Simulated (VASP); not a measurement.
# PbS (Cmcm) in VASP: a series of runs

Runs on PbS. Level: PBE+D4. Tasks: single point, relaxation of cell and atoms.

Program: VASP 6.6.1. These are calculated values, not measurements. Logs are shortened: lines on timing, memory, paths and dates and some standing lists are left out, and cuts for length are marked.

**1. The cell of the first run**

The structure is orthorhombic, space group Cmcm (No. 63). Conventional cell: a = 4.112 Å, b = 11.638 Å, c = 4.272 Å, α = 90.00°, β = 90.00°, γ = 90.00°. Within 3.8 Å of Pb (site symmetry m2m) lie 7 S at 2.70 to 3.73 Å and 2 Pb at 3.65 Å. Within 4.3 Å of S (site symmetry m2m) lie 7 Pb at 2.70 to 3.73 Å and 10 S at 3.91 to 4.27 Å.

**2. Single point, PBE+D4**

INCAR

```
SYSTEM = PbS
PREC = Accurate
ENCUT = 520
EDIFF = 1E-6
ISMEAR = 0
SIGMA = 0.02
LREAL = .False.
LASPH = .True.
NELM = 80
ALGO = Normal
ISIF = 2
LWAVE = .False.
LCHARG = .False.
GGA = PE
IVDW = 13
NBANDS = 28
```

KPOINTS

```
regular mesh
0
Gamma
  6 6 6
  0 0 0
```

POSCAR

```
PbS
1.0
    2.0558203161     -5.8190451554      0.0000000000
    2.0558203161      5.8190451554      0.0000000000
    0.0000000000      0.0000000000      4.2716485659
Pb S
2 2
Direct
    0.8728836663      0.1271163337      0.7500000000
    0.1271163337      0.8728836663      0.2500000000
    0.6404870610      0.3595129390      0.7500000000
    0.3595129390      0.6404870610      0.2500000000
```

Potentials or basis: VASP PAW PBE potentials, release 64 (Pb_d, S).

The run is started by

```sh
> cat potpaw_PBE.64/Pb_d/POTCAR potpaw_PBE.64/S/POTCAR > POTCAR
> mpirun -np 1 vasp_std > vasp.out
```

OUTCAR:

```text
SYSTEM = PbS
   PREC = Accurate
   ENCUT = 520
   EDIFF = 1E-6
   ISMEAR = 0
   LREAL = .False.
   LASPH = .True.
   NELM = 80
   ISIF = 2
   GGA = PE
   IVDW = 13

 ion  position               nearest neighbor table
   1  0.873  0.127  0.750-   3 2.70   4 2.97   4 2.97   4 2.97   4 2.97   2 3.65   2 3.65   2 4.12
                             2 4.12   2 4.12   2 4.12
   2  0.127  0.873  0.250-   4 2.70   3 2.97   3 2.97   3 2.97   3 2.97   1 3.65   1 3.65   1 4.12
                             1 4.12   1 4.12   1 4.12
   3  0.640  0.360  0.750-   1 2.70   2 2.97   2 2.97   2 2.97   2 2.97
   4  0.360  0.640  0.250-   2 2.70   1 2.97   1 2.97   1 2.97   1 2.97

  LATTYP: Found a base centered orthorhombic cell.
 ALAT       =     4.1116406322
 B/A-ratio  =     2.8305222542
 C/A-ratio  =     1.0389158363

  Lattice vectors:

 A1 = (   2.0558203161,  -5.8190451554,   0.0000000000)
 A2 = (   2.0558203161,   5.8190451554,   0.0000000000)
 A3 = (   0.0000000000,   0.0000000000,   4.2716485659)

Analysis of symmetry for initial positions (statically):
=====================================================================
 Subroutine PRICEL returns:
 Original cell was already a primitive cell.

 Routine SETGRP: Setting up the symmetry group for a
 base centered orthorhombic supercell.

 Subroutine GETGRP returns: Found  8 space group operations
 (whereof  4 operations were pure point group operations)
 out of a pool of  8 trial point group operations.

The static configuration has the point symmetry C_2h.
 The point group associated with its full space group is D_2h.

Analysis of symmetry for dynamics (positions and initial velocities):
=====================================================================
 Subroutine PRICEL returns:
 Original cell was already a primitive cell.

 Routine SETGRP: Setting up the symmetry group for a
 base centered orthorhombic supercell.

 Subroutine GETGRP returns: Found  8 space group operations
 (whereof  4 operations were pure point group operations)
 out of a pool of  8 trial point group operations.

The dynamic configuration has the point symmetry C_2h.
 The point group associated with its full space group is D_2h.

 Subroutine INISYM returns: Found  8 space group operations
 (whereof  4 operations are pure point group operations),
 and found     1 'primitive' translations

----------------------------------------------------------------------------------------

                                     Primitive cell

  volume of cell :     102.2027

  direct lattice vectors                    reciprocal lattice vectors
     2.055820316 -5.819045155  0.000000000     0.243211917 -0.085924750  0.000000000
     2.055820316  5.819045155  0.000000000     0.243211917  0.085924750  0.000000000
     0.000000000  0.000000000  4.271648566     0.000000000  0.000000000  0.234101655

  length of vectors
     6.171521992  6.171521992  4.271648566     0.257943985  0.257943985  0.234101655

  position of ions in fractional coordinates (direct lattice)
     0.872883666  0.127116334  0.750000000
     0.127116334  0.872883666  0.250000000
     0.640487061  0.359512939  0.750000000
     0.359512939  0.640487061  0.250000000

  ion indices of the primitive-cell ions
   primitive index   ion index
                 1           1
                 2           2
                 3           3
                 4           4

----------------------------------------------------------------------------------------

 KPOINTS: regular mesh

Automatic generation of k-mesh.
 Grid dimensions read from file:
 generate k-points for:    6    6    6

 Generating k-lattice:

  Cartesian coordinates                     Fractional coordinates (reciprocal lattice)
     0.040535319 -0.014320792  0.000000000     0.166666667  0.000000000  0.000000000
     0.040535319  0.014320792  0.000000000     0.000000000  0.166666667  0.000000000
     0.000000000  0.000000000  0.039016943     0.000000000  0.000000000  0.166666667

  Length of vectors
     0.042990664  0.042990664  0.039016943

  Shift w.r.t. Gamma in fractional coordinates (k-lattice)
     0.000000000  0.000000000  0.000000000

 Subroutine IBZKPT returns following result:
 ===========================================

 Found     52 irreducible k-points:

 Following reciprocal coordinates:
            Coordinates               Weight
  0.000000  0.000000  0.000000      1.000000
  0.166667  0.000000  0.000000      4.000000
  0.333333 -0.000000  0.000000      4.000000
  0.500000 -0.000000  0.000000      2.000000
  0.166667  0.166667  0.000000      2.000000
  0.333333  0.166667  0.000000      4.000000
[... 16 lines left out ...]
  0.333333  0.333333  0.166667      4.000000
  0.500000  0.333333  0.166667      8.000000
 [... further k-points ...]
   k-points           NKPTS =     52   k-points in BZ     NKDIM =     52   number of bands    NBANDS=     28
   number of dos      NEDOS =    301   number of ions     NIONS =      4
   total plane-waves  NPLWV =  73728
   dimension x,y,z NGX =    48 NGY =   48 NGZ =   32
   dimension x,y,z NGXF=    96 NGYF=   96 NGZF=   64
   ions per type =               2   2
   NGX,Y,Z   is equivalent  to a cutoff of  12.93, 12.93, 12.45 a.u.
   NGXF,Y,Z  is equivalent  to a cutoff of  25.86, 25.86, 24.91 a.u.
 SYSTEM =  PbS
   PREC   = accura    normal or accurate (medium, high low for compatibility)
   ISTART =      0    job   : 0-new  1-cont  2-samecut
   ICHARG =      2    charge: 1-file 2-atom 10-const
   ISPIN  =      1    spin polarized calculation?
   LNONCOLLINEAR =      F non collinear calculations
   LSORBIT =      F    spin-orbit coupling
   LASPH  =      T    aspherical Exc in radial PAW
   ENCUT  =  520.0 eV  38.22 Ry    6.18 a.u.  11.47 11.47  7.94*2*pi/ulx,y,z
   NELM   =     80;   NELMIN=  2; NELMDL= -5     # of ELM steps
   EDIFF  = 0.1E-05   stopping-criterion for ELM
   LREAL  =      F    real-space projection
[... 7 lines left out ...]
   TEBEG  =    0.0;   TEEND  =   0.0 temperature during run
   PSTRESS=    0.0 pullay stress
   NELECT =      40.0000    total number of electrons
   NUPDOWN=      -1.0000    fix difference up-down
   EMIN   =  10.00;   EMAX   =-10.00  energy-range for DOS
   EFERMI =   0.00;   METHOD = LEGACY
   ISMEAR =     0;   SIGMA  =   0.02  broadening in eV -4-tet -1-fermi 0-gaus
   EFERMI_NEDOS =   21; number of points for ismear=-14 and -15
   IALGO  =     38    algorithm
   IMIX   =      4    mixing-type and parameters
     AMIX     =   0.40;   BMIX     =  1.00
     AMIX_MAG =   1.60;   BMIX_MAG =  1.00
  volume/ion in A,a.u.               =      25.55       172.42
  Fermi-wavevector in a.u.,A,eV,Ry     =   1.197496  2.262939 19.510706  1.433996
  Thomas-Fermi vector in A             =   2.333409
   LORBIT       =      0    0 simple, 1 ext, 2 COOP (PROOUT), +10 PAW based schemes
   GGA     = PE    functional components
   LHFCALC =     F    Hartree Fock is set to
   AEXX    =    0.0000 exact exchange contribution
   IVDW    =    13    specifies the selected vdW correction
   LEPSILON=     F    determine dielectric tensor
   LRPA    =     F    only Hartree local field effects (RPA)
 non-spin polarized calculation
 Gauss-broadening in eV      SIGMA  =   0.02
  energy-cutoff  :      520.00
  volume of cell :      102.20
 maximum number of plane-waves:      2782
 NGX is ok and might be reduce to    48
   NGX = 23   NGY = 23   NGZ = 15

 number of electron      40.0000007 magnetization

 Free energy of the ion-electron system (eV)
  ---------------------------------------------------
  ext. energy  EPLUGINS =         0.00000000
  ---------------------------------------------------
  free energy    TOTEN  =       -17.34040861 eV

  energy without entropy =      -17.34040861  energy(sigma->0) =      -17.34040861

 E-fermi :   5.5370     XC(G=0):  -9.8121

 val. band max:        5.3996846337   @ k =   0.5000   0.5000   0.3333
 cond. band min:       6.6307695975   @ k =   0.5000   0.5000   0.0000
 fundamental gap:      1.2310849638
 Fermi energy:         5.5369697134

 k-point     1 :       0.0000    0.0000    0.0000
  band No.  band energies     occupation
      1     -11.0475      2.00000
      2     -10.9485      2.00000
      3     -10.9468      2.00000
      4     -10.9254      2.00000
      5     -10.8804      2.00000
      6     -10.8796      2.00000
[... 20 lines left out ...]
     27      11.5727      0.00000
     28      12.5094      0.00000

 k-point     2 :       0.1667    0.0000    0.0000
  band No.  band energies     occupation
      1     -11.0296      2.00000
      2     -10.9452      2.00000
      3     -10.9375      2.00000
      4     -10.9102      2.00000
      5     -10.8921      2.00000
      6     -10.8831      2.00000
[... 20 lines left out ...]
     27      12.0097      0.00000
     28      12.8782      0.00000

 k-point     3 :       0.3333   -0.0000    0.0000
  band No.  band energies     occupation
      1     -10.9894      2.00000
      2     -10.9400      2.00000
      3     -10.9272      2.00000
      4     -10.9138      2.00000
      5     -10.8988      2.00000
      6     -10.8894      2.00000
[... 20 lines left out ...]
     27      13.4377      0.00000
     28      13.5255      0.00000

 k-point     4 :       0.5000   -0.0000    0.0000
  band No.  band energies     occupation
      1     -10.9581      2.00000
      2     -10.9383      2.00000
      3     -10.9380      2.00000
      4     -10.9256      2.00000
      5     -10.9048      2.00000
      6     -10.8907      2.00000
[... 578 lines left out ...]
     27      11.4817      0.00000
     28      13.0352      0.00000

 k-point    23 :       0.3333    0.3333    0.1667
  band No.  band energies     occupation
      1     -10.9850      2.00000
      2     -10.9492      2.00000
      3     -10.9374      2.00000
      4     -10.9103      2.00000
      5     -10.9011      2.00000
      6     -10.8901      2.00000
[... 20 lines left out ...]
     27      12.6204      0.00000
     28      13.3258      0.00000

 k-point    24 :       0.5000    0.3333    0.1667
  band No.  band energies     occupation
      1     -11.0095      2.00000
      2     -10.9369      2.00000
      3     -10.9184      2.00000
      4     -10.9111      2.00000
      5     -10.8998      2.00000
      6     -10.8936      2.00000
[... 20 lines left out ...]
     27      12.7403      0.00000
     28      13.2014      0.00000

 [... further k-points ...]

------------------------ aborting loop because EDIFF is reached ----------------------------------------

  DFT-D4 for vdW energy calculation

  Edisp (eV):   -1.55661

  FORCE on cell =-STRESS in cart. coord.  units (eV):
  Direction    XX          YY          ZZ          XY          YZ          ZX
  --------------------------------------------------------------------------------------
  -------------------------------------------------------------------------------------
  Total      -0.03548    -0.05814    -0.03762     0.00000     0.00000     0.00000
  in kB      -0.55620    -0.91147    -0.58969     0.00000     0.00000     0.00000
  external pressure =       -0.69 kB  Pullay stress =        0.00 kB

 VOLUME and BASIS-vectors are now :
 -----------------------------------------------------------------------------
  energy-cutoff  :      520.00
  volume of cell :      102.20
      direct lattice vectors                 reciprocal lattice vectors
     2.055820316 -5.819045155  0.000000000     0.243211917 -0.085924750  0.000000000
     2.055820316  5.819045155  0.000000000     0.243211917  0.085924750  0.000000000
     0.000000000  0.000000000  4.271648566     0.000000000  0.000000000  0.234101655

 POSITION                                       TOTAL-FORCE (eV/Angst)
 -----------------------------------------------------------------------------------
      2.05582     -4.33965      3.20374         0.000000      0.004509      0.000000
      2.05582      4.33965      1.06791         0.000000     -0.004509      0.000000
      2.05582     -1.63500      3.20374         0.000000      0.000551     -0.000000
      2.05582      1.63500      1.06791         0.000000     -0.000551     -0.000000
 -----------------------------------------------------------------------------------
    total drift:                               -0.000000     -0.000000     -0.000000

  FREE ENERGIE OF THE ION-ELECTRON SYSTEM (eV)
  ---------------------------------------------------
  free  energy   TOTEN  =       -18.8970175816 eV

  energy  without entropy=      -18.8970175816  energy(sigma->0) =      -18.89701758
```

Wall time 2.2 min (1 thread of AMD EPYC 9R45 (Zen 5), shared host); peak memory 0.28 GiB.

What came out:

```
Free energy                : -18.8970 eV
Pressure                   : -0.1 GPa
Largest force              : 0.005 eV/Å
Band gap on the k mesh     : 1.23 eV (least direct gap 1.29 eV)
Dispersion energy per atom : -0.389 eV
```

Forces in eV/Å, atoms in the order of the input:
```
Pb   0.000  0.005  0.000
Pb   0.000 -0.005  0.000
S    0.000  0.001  0.000
S    0.000 -0.001  0.000
```

Caveat: spin-orbit coupling is left out, which moves the levels of the heavy elements. A k mesh can miss the band edges.

(Part 1 of 2 ends here.)
